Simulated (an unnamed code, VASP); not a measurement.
# Cross-check of AlAs between VASP and the unnamed code

Wanted: the spread between two codes on one cell, functional and k mesh. The cell is a member of a volume series, scaled by 1.015 from a relaxed one, so a pressure remains.

Main program and level: unnamed code; plane waves, with VASP 6.6.1 beside it; single point at PBEsol, single point at PBEsol with D3(BJ) and single point at PBE with D3(BJ).

### Step 1. Starting point

It takes space group F-43m (No. 216, cubic). The conventional cell has a = 5.710 Å, b = 5.710 Å, c = 5.710 Å, α = 90.00°, β = 90.00°, γ = 90.00°. As has 4 Al at 2.47 Å nearest. Al has 4 As at 2.47 Å nearest. Farther neighbours are not listed.

Coordinates:

```
As Al
1.0
     0.00000    2.85516    2.85516
     2.85516    0.00000    2.85516
     2.85516    2.85516    0.00000
As Al
1 1
Direct
  0.75000 0.75000 0.75000
  0.00000 0.00000 0.00000
```

### Step 2. VASP: single point, PBEsol, volume scaled by 1.015

A single point gives forces, pressure and levels at one fixed geometry, so differences don't come from the geometry; what else differs is listed under the comparison.

Lines of VASP's logs that name or quote its potential files are left out.

The input asks for a relaxation, which ended at its first step since no free force or stress exceeded the threshold; so it serves as a single point.

Input file INCAR:

```
SYSTEM = AlAs
PREC = Accurate
ENCUT = 450
EDIFF = 1E-06
NELM = 100
ISMEAR = 0
SIGMA = 0.03
LREAL = .FALSE.
ALGO = Normal
GGA = PS
NBANDS = 10
LORBIT = 11
LWAVE = .FALSE.
LCHARG = .FALSE.
KPAR = 8
IBRION = 2
NSW = 30
ISIF = 4
EDIFFG = -0.01
```

Input file POSCAR:

```
AlAs
1.0
    0.0000000000      2.8551607035      2.8551607035
    2.8551607035      0.0000000000      2.8551607035
    2.8551607035      2.8551607035      0.0000000000
As Al
1 1
Direct
    0.7500000000      0.7500000000      0.7500000000
    0.0000000000      0.0000000000      0.0000000000
```

Input file KPOINTS:

```
Automatic mesh
0
Gamma
6 6 6
0 0 0
```

The projector-augmented-wave data sets are As and Al (PBE family, release 64).

On the command line:

```
> mpirun -np 8 vasp_std
```

Numbers of over 12 decimals in the logs are rounded to 6 here.

Output:

```text
[banner, memory and clock lines left out]
running    8 mpi-ranks, on    1 nodes
 distrk:  each k-point on    1 cores,    8 groups
 distr:  one band on    1 cores,    1 groups

 POSCAR found type information on POSCAR AsAl
 POSCAR found :  2 types and       2 ions
|                                                                             |
|           W    W    AA    RRRRR   N    N  II  N    N   GGGG   !!!           |
|           W    W   A  A   R    R  NN   N  II  NN   N  G    G  !!!           |
|           W    W  A    A  R    R  N N  N  II  N N  N  G       !!!           |
|           W WW W  AAAAAA  RRRRR   N  N N  II  N  N N  G  GGG   !            |
|           WW  WW  A    A  R   R   N   NN  II  N   NN  G    G                |
|           W    W  A    A  R    R  N    N  II  N    N   GGGG   !!!           |
|                                                                             |
|     For optimal performance we recommend to set                             |
|       NCORE = 2 up to number-of-cores-per-socket                            |
|     NCORE specifies how many cores store one orbital (NPAR=cpu/NCORE).      |
|     This setting can greatly improve the performance of VASP for DFT.       |
|     The default, NCORE=1 might be grossly inefficient on modern             |
|     multi-core architectures or massively parallel machines. Do your        |
|     Unfortunately you need to use the default for GW and RPA                |
|     calculations (for HF NCORE is supported but not extensively tested      |
|     yet).                                                                   |
|                                                                             |

|                                                                             |
|               ----> ADVICE to this user running VASP <----                  |
|                                                                             |
|     You enforced a specific xc type in the INCAR file but a different       |
|     [... a line on the potential file left out ...]
|     I HOPE YOU KNOW WHAT YOU ARE DOING!                                     |
|                                                                             |

 LDA part: xc-table for (Slater+PW92), standard interpolation
 POSCAR, INCAR and KPOINTS ok, starting setup
 FFT: planning ... GRIDC
 FFT: planning ... GRID_SOFT
 FFT: planning ... GRID
 WAVECAR not read
 entering main loop
       N       E                     dE             d eps       ncg     rms          rms(c)
DAV:   1     0.106280507199E+02    0.10628E+02   -0.26731E+03   328   0.517E+02
DAV:   2    -0.951639358147E+01   -0.20144E+02   -0.18935E+02   434   0.848E+01
DAV:   3    -0.103118263523E+02   -0.79543E+00   -0.79253E+00   416   0.170E+01
DAV:   4    -0.103161390301E+02   -0.43127E-02   -0.43123E-02   374   0.145E+00
DAV:   5    -0.103162047204E+02   -0.65690E-04   -0.65690E-04   374   0.173E-01    0.320E+00
DAV:   6    -0.100971567719E+02    0.21905E+00   -0.37363E-01   338   0.234E+00    0.182E+00
DAV:   7    -0.100520840215E+02    0.45073E-01   -0.17903E-01   364   0.173E+00    0.647E-01
DAV:   8    -0.100502982532E+02    0.17858E-02   -0.11802E-02   346   0.533E-01    0.975E-02
DAV:   9    -0.100503042104E+02   -0.59572E-05   -0.58220E-04   354   0.135E-01    0.486E-02
DAV:  10    -0.100503586245E+02   -0.54414E-04   -0.69987E-05   380   0.490E-02    0.630E-03
DAV:  11    -0.100503603477E+02   -0.17232E-05   -0.52168E-06   392   0.116E-02    0.531E-03
DAV:  12    -0.100503603432E+02    0.44792E-08   -0.16879E-06   242   0.593E-03
   1 F= -.10050360E+02 E0= -.10050360E+02  d E =-.100504E+02
 curvature:   0.00 expect dE= 0.000E+00 dE for cont linesearch  0.000E+00
 trial: gam= 0.00000 g(F)=  0.203E-47 g(S)=  0.634E-33 ort = 0.000E+00 (trialstep = 0.100E+01)
 search vector abs. value=  0.100E-09
 reached required accuracy - stopping structural energy minimisation
```

OUTCAR, selected parts (step 2):

```text
ion  position               nearest neighbor table
   1  0.750  0.750  0.750-   2 2.47   2 2.47   2 2.47   2 2.47
   2  0.000  0.000  0.000-   1 2.47   1 2.47   1 2.47   1 2.47

  LATTYP: Found a face centered cubic cell.
 ALAT       =     5.7103214070

 Subroutine GETGRP returns: Found 24 space group operations
 (whereof 24 operations were pure point group operations)

The static configuration has the point symmetry T_d .

 Found     16 irreducible k-points:

   k-points           NKPTS =     16   k-points in BZ     NKDIM =     16   number of bands    NBANDS=     10

   dimension x,y,z NGX =    28 NGY =   28 NGZ =   28
   dimension x,y,z NGXF=    56 NGYF=   56 NGZF=   56

   ENCUT  =  450.0 eV  33.07 Ry    5.75 a.u.   6.98  6.98  6.98*2*pi/ulx,y,z

   NELECT =       8.0000    total number of electrons

 k-points in reciprocal lattice and weights: Automatic mesh
   0.00000000  0.00000000  0.00000000       0.005
   0.16666667  0.00000000  0.00000000       0.037
   0.33333333  0.00000000  0.00000000       0.037
   0.50000000  0.00000000  0.00000000       0.019
   0.16666667  0.16666667  0.00000000       0.028
   0.33333333  0.16666667  0.00000000       0.111
   0.50000000  0.16666667  0.00000000       0.111
  -0.33333333  0.16666667  0.00000000       0.111
  -0.16666667  0.16666667  0.00000000       0.056
[...]
-0.33333333  0.33333333  0.16666667       0.111
  -0.33333333  0.50000000  0.16666667       0.056

 average (electrostatic) potential at core
       1 -49.6322       2 -76.2059

 E-fermi :   3.7486

 k-point     1 :       0.0000    0.0000    0.0000
  band No.  band energies     occupation
      1      -8.1540      2.00000
      2       3.5892      2.00000
      3       3.5892      2.00000
      4       3.5892      2.00000
      5       5.3641      0.00000
      6       7.8024      0.00000
      7       7.8024      0.00000
      8       7.8024      0.00000
      9      12.1539      0.00000
    ...

 k-point     2 :       0.1667    0.0000    0.0000
  band No.  band energies     occupation
      1      -7.8939      2.00000
      2       1.4859      2.00000
      3       3.3316      2.00000
      4       3.3316      2.00000
      5       6.2191      0.00000
      6       8.2293      0.00000
      7       8.2293      0.00000
      8       8.6118      0.00000
      9      11.7292      0.00000
    ...

 k-point     3 :       0.3333    0.0000    0.0000
  band No.  band energies     occupation
      1      -7.2383      2.00000
      2      -0.8554      2.00000
      3       2.9392      2.00000
      4       2.9392      2.00000
      5       5.7933      0.00000
      6       8.3709      0.00000
      7       8.3709      0.00000
      8      10.8468      0.00000
      9      12.5103      0.00000
    ...

  Total       -0.3053385     -0.3053385     -0.3053385      0.0000000      0.0000000     -0.0000000
  in kB      -10.5092200    -10.5092200    -10.5092200      0.0000000      0.0000000     -0.0000000
  external PRESSURE =     -10.5092200 kB  Pullay stress =       0.0000000 kB

  energy-cutoff  :      450.00
  volume of cell :       46.55
      direct lattice vectors                 reciprocal lattice vectors
     0.000000000  2.855160704  2.855160704    -0.175121491  0.175121491  0.175121491
     2.855160704  0.000000000  2.855160704     0.175121491 -0.175121491  0.175121491
     2.855160704  2.855160704  0.000000000     0.175121491  0.175121491 -0.175121491

 POSITION                                       TOTAL-FORCE (eV/Angst)
 -----------------------------------------------------------------------------------
      4.28274      4.28274      4.28274         0.000000      0.000000      0.000000
      0.00000      0.00000      0.00000        -0.000000     -0.000000     -0.000000
 -----------------------------------------------------------------------------------
    total drift:                               -0.000000     -0.000000     -0.000000

  FREE ENERGIE OF THE ION-ELECTRON SYSTEM (eV)
  ---------------------------------------------------
  free  energy   TOTEN  =       -10.0503603432 eV

  energy  without entropy=      -10.0503603432  energy(sigma->0) =      -10.05036034

 reached required accuracy - stopping structural energy minimisation

 total charge
# of ion       s       p       d       tot
------------------------------------------
    1        1.196   1.665   0.023   2.885
    2        0.401   0.359   0.000   0.760
--------------------------------------------------
tot          1.597   2.024   0.023   3.644

[... 3 further parts left out ...]
```

CONTCAR:

```
AlAs
   1.00000000000000
     0.0000000000000000    2.8551607035000002    2.8551607035000002
     2.8551607035000002    0.0000000000000000    2.8551607035000002
     2.8551607035000002    2.8551607035000002    0.0000000000000000
  As              Al
     1     1
Direct
     0.7500000000000000    0.7500000000000000    0.7500000000000000
     0.0000000000000000    0.0000000000000000    0.0000000000000000
```

The run keeps the 24 symmetry operations of its start, so it cannot find a distortion of lower symmetry.

### Step 3. The unnamed code: single point, PBEsol, volume scaled by 1.015

The unnamed code runs on its default PAW (the set named soft_2) files.

The same cell, functional, mesh and smearing now go to the unnamed code, which takes its cutoff from its data sets.

Input file input.yaml:

```yaml
crystal:
  lattice:
    - [0.0, 2.8551607, 2.8551607]
    - [2.8551607, 0.0, 2.8551607]
    - [2.8551607, 2.8551607, 0.0]
  atoms:
    - { symbol: As, position: [0.75, 0.75, 0.75] }
    - { symbol: Al, position: [0.0, 0.0, 0.0] }
hamiltonian:
  xc: pbesol
  pseudopotentials: { kind: paw }
kpoints:
  mp_grid: { grid: [6, 6, 6] }
scf:
  occupations: { method: gaussian, width: 0.03 }
  n_extra_bands: 4
output:
  forces: true
  stress: true
  eigenvalues: true
```

On the command line:

```
> dft run input.yaml --threads 2 --pin off --max-ram 4608MiB --backend cpu --events-out ev --progress --plain --runs-dir out
```

Output:

```text
scf.n_extra_bands = 4 over 9 filled bands (N_el = 18.0): the run solves 13 bands
Engine: dft, aarch64-unknown-linux-gnu
Pseudopotentials: kind: paw
Pseudopotential: As, paw, valence charge 15, recommended cutoff 420 eV (normal), As.paw
Pseudopotential: Al, paw, valence charge 3, recommended cutoff 420 eV (normal), Al.paw
Functional definition: PBEsol
  exchange = pbesol_x
  correlation = pbesol_c
Crystal: 2 atoms, lattice volume = 46.550 Å³
Basis set: ecut = 420 eV, 941 PW (Γ), exchange–correlation on 54×54×54 points (8 copies of the dense FFT grid, shifted against one another)
Bands: 13, of which v1, the nominal top of the filled ones, is band 9 counted from 1 (8 counted from 0)
Symmetry: 24 space group operations
Space group: F-43m (ITA 216), of the structure as read, at distance tolerance 3.6e-5 Å
k-points: 16 of 216 (time reversal used)
Non-local potential: As, projectors of the file, l = 0: 2, l = 1: 2, l = 2: 3, l = 3: 1
Non-local potential: Al, projectors of the file, l = 0: 2, l = 1: 2, l = 2: 1
PAW form: soft (Blöchl's): semilocal exchange-correlation on the pseudo side does not see the compensation charge
PAW frozen core: As, regenerated for the run's functional, and the local potential with it (the file was generated under x = pbe(κ = 0.804, μ = 0.219515), c = pbe(β = 0.066725))
PAW frozen core: Al, regenerated for the run's functional, and the local potential with it (the file was generated under x = pbe(κ = 0.804, μ = 0.219515), c = pbe(β = 0.066725))
PAW one-centre angular grid: As, 590 points (default); XC on 64 Gauss nodes
PAW one-centre angular grid: Al, 110 points (default); XC on 64 Gauss nodes
Initial density: superposition of atomic densities (neutral atoms: chi_scale 0, normalization atom), corrected by the library's trained network
Initial wavefunctions: pseudopotential atomic-orbital guess
Functional: x = pbesol(κ = 0.804, μ = 0.123457), c = pbesol(β = 0.046)
SCF iter   1: F=—  HF=-5338.429124 eV  |F-HF|=—  |Δ(HF+E_count)|=         —  Δρ=2.56e-3  dr2=5.42e-3  ethr=1.77e-3  ⟨swp⟩=5.9  Hψ=1274  notcnv=0
preconditioner: auto → none  [insulator: Δε(μ)=1.334 eV  Ē_g=9.717 eV  σ=0.030 eV  W_gap=1.00  n_scr=14 (ndim 8)  ℏωp=15.4 eV  f_vac=0.007  D(μ)=0.00/eV (n_scr^D=0)  ε∞_Penn≈3.5]
SCF iter   2: F=—  HF=-5338.427531 eV  |F-HF|=—  |Δ(HF+E_count)|=   1.59e-3  Δρ=1.04e-3  dr2=5.39e-4  ethr=3.01e-5  ⟨swp⟩=2.5  Hψ=456  notcnv=0
SCF iter   3: F=—  HF=-5338.427530 eV  |F-HF|=—  |Δ(HF+E_count)|=   1.25e-6  Δρ=3.14e-4  dr2=4.62e-5  ethr=2.99e-6  ⟨swp⟩=1.9  Hψ=268  notcnv=0
SCF iter   4: F=—  HF=-5338.427509 eV  |F-HF|=—  |Δ(HF+E_count)|=   2.11e-5  Δρ=7.84e-5  dr2=1.61e-6  ethr=2.57e-7  ⟨swp⟩=2.4  Hψ=303  notcnv=0
SCF iter   5: F=—  HF=-5338.427510 eV  |F-HF|=—  |Δ(HF+E_count)|=   8.16e-7  Δρ=1.05e-5  dr2=3.36e-8  ethr=8.92e-9  ⟨swp⟩=2.1  Hψ=344  notcnv=0
SCF iter   6: F=-5338.427510 eV  HF=-5338.427510 eV  |F-HF|=1.34e-8  |Δ(HF+E_count)|=   1.05e-7  Δρ=3.73e-6  dr2=4.60e-9  ethr=1.87e-10  ⟨swp⟩=4.1  Hψ=622  notcnv=0
SCF 1 converged in 6 iterations: F = -5338.427510 eV  dr2 = 4.60e-9
  greatest PAW one-centre occupation: 0.999 electrons in one spin orbital (limit 2), on the As atom at site 0 (counted from 0), in its partial waves of l = 2
SCF converged after 6 iterations
Free energy (F): -5338.427510 eV
Harris-Foulkes:  -5338.427510 eV  (|F-HF|=1.34e-8)
Internal energy: -5338.427510 eV  (E = F + TS)
E sigma→0 (E₀):  -5338.427510 eV
Fermi energy:    6.681351 eV
--- Per-component energies (eV) ---
  E_band       = -272.930743
  E_kinetic    = 126.038728
  E_local      = -2136.317098  (includes V_loc(G=0)·N_el)
  E_nonlocal   = -657.715523
  E_hartree    = 1138.211272
  E_xc         = -117.674475
  E_vxc        = -107.942932  (∫ρ·V_xc dr)
  E_paw        = -2248.249657  (= ΣΔE_a)
  E_vpaw       = 226.580180  (= ΣTr[D̂ρ^β])
  E_aug_tail   = 0.000007  (compensation charges beyond the density's cutoff)
  E_ewald      = -1443.706332
  E_core_change = 0.985568  (= ΣΔE_core)
  E_smearing   = -0.000000  (= −TS)
  E_closure    = -0.000000  (closes the sum)
  Σ components = -5338.427510   (vs F -5338.427510, Δ=0.00e0)
--- Forces (eV/Å), atoms counted from 1 ---
  atom   1  As     0.00000000    -0.00000000    -0.00000000
  atom   2  Al    -0.00000000     0.00000000     0.00000000
  max |Σ_I F_I| component: 1.56e-16 eV/Å
--- Stress (GPa, compression-positive) ---
       -1.292180      -0.000000      -0.000000
       -0.000000      -1.292180       0.000000
       -0.000000       0.000000      -1.292180
  P = ⅓ Tr σ = -1.2922 GPa (-12.922 kbar)
--- Band table (eV; the first three rows and the last of 16) ---
  k-point 0: bands = [... 5 lower, -5.7470, 5.9965, 5.9965, 5.9965, 7.7555, 10.2212, 10.2212, 10.2212]
  k-point 1: bands = [... 5 lower, -5.4876, 3.8952, 5.7402, 5.7402, 8.6217, 10.6471, 10.6471, 11.0199]
  k-point 2: bands = [... 5 lower, -4.8346, 1.5603, 5.3493, 5.3493, 8.2010, 10.7891, 10.7891, 13.2533]
  k-point 15: bands = [... 5 lower, -3.8392, 0.8830, 3.1239, 3.3648, 9.0770, 10.0080, 12.9465, 13.6557]
```

Elapsed: 1.2 s, on 2 threads of Arm Neoverse N1, shared host; peak memory 0.26 GiB.

Reading the cycles: dr2 is the Hartree energy of the density residual (eV), the measure of convergence; HF is the Harris–Foulkes estimate of the energy, which meets the free energy F at convergence.

The run ends at a pressure of -1.29 GPa.

### Step 4. Differences

Known differences besides the potentials themselves: the data sets hold 18 valence electrons in the unnamed code (default PAW (the set named soft_2) files) and 8 in VASP; the cutoff is 420 eV in the unnamed code and 450 eV in VASP; the unnamed code makes its cores anew for this functional, VASP keeps those of its PBE data sets; VASP leaves aspherical gradient terms in its spheres out (LASPH is not set), the unnamed code keeps them. Total energies have different zeros and are not compared.

Compared:

```
              quantity  unnamed  VASP  difference
        pressure (GPa)   -1.29  -1.05       -0.24
gap on the k mesh (eV)   1.370  1.358      +0.011
```

A gap on the mesh is an upper bound, since the band edges may lie between its points.

### Step 5. What the set-up changes

Further runs change the set-up of one program: the unnamed code's method, potentials or start, or VASP's data sets, cutoff or form of LDA. The table gives the unnamed code less VASP for each quantity, since a change that brings one quantity closer may part another.

```
                              run  pressure (GPa)  gap on the k mesh (eV)
                         as above           -0.24                   0.011
The unnamed code's all-electron LAPW method           -0.26                   0.011
```

The further unnamed-code run took 7.5 s on 2 threads of Arm Neoverse N1, shared host.

### Step 6. The unnamed code: single point, PBEsol with D3(BJ), volume scaled by 1.015

With cell and atoms fixed, the geometry can't cause a difference; cores, projectors, grids and the points listed under the comparison can. The cell compared in this pair holds 45.32 Å³, against 46.55 Å³ for the pair before.

The cell is a member of a volume series, scaled by 1.015 from a relaxed one, so a pressure remains.

input.yaml, the sections that differ from step 3:

```yaml
crystal:
  lattice:
    - [0.0, 2.82975696, 2.82975696]
    - [2.82975696, 0.0, 2.82975696]
    - [2.82975696, 2.82975696, 0.0]
  atoms:
    - { symbol: As, position: [0.75, 0.75, 0.75] }
    - { symbol: Al, position: [0.0, 0.0, 0.0] }
hamiltonian:
  xc: pbesol
  pseudopotentials: { kind: paw }
  dispersion: d3bj
# kpoints, scf, output: as in step 3
```

Output:

```text
[...]
Crystal: 2 atoms, lattice volume = 45.319 Å³
Basis set: ecut = 420 eV, 893 PW (Γ), exchange–correlation on 54×54×54 points (8 copies of the dense FFT grid, shifted against one another)
Bands: 13, of which v1, the nominal top of the filled ones, is band 9 counted from 1 (8 counted from 0)
Symmetry: 24 space group operations
[...]
k-points: 16 of 216 (time reversal used)
[...]
--- Band table (eV; the first three rows and the last of 16) ---
  k-point 0: bands = [... 5 lower, -5.6057, 6.2860, 6.2860, 6.2860, 8.2518, 10.5571, 10.5571, 10.5571]
  k-point 1: bands = [... 5 lower, -5.3369, 4.1701, 6.0229, 6.0229, 9.0506, 10.9922, 10.9922, 11.4279]
  k-point 2: bands = [... 5 lower, -4.6564, 1.7708, 5.6233, 5.6233, 8.5941, 11.1144, 11.1144, 13.6702]
  k-point 15: bands = [... 5 lower, -3.6092, 1.0939, 3.3238, 3.5713, 9.3668, 10.3493, 13.3505, 14.0736]
[key lines of the parts left out:]
SCF converged after 6 iterations
Free energy (F): -5339.005698 eV
Fermi energy:    6.948551 eV
P = ⅓ Tr σ = -1.3924 GPa (-13.924 kbar)
```

It took 1.2 s on 2 threads; peak memory 0.26 GiB.

The run ends at a pressure of -1.39 GPa.

(Continued in part 2 of 2.)

[Lines on the potential files, build, host, timing and source positions are cut from VASP's logs without a mark.]

[Logs are printed without paths, hosts, clocks, repeated set-up lines and the standing remarks that a program may print on its own settings, such as how far it seeks lower states.]

[Hosts, paths, dates, database ids (printed as entryN), source tags and the programs' standing remarks are cut or masked in the printed files.]
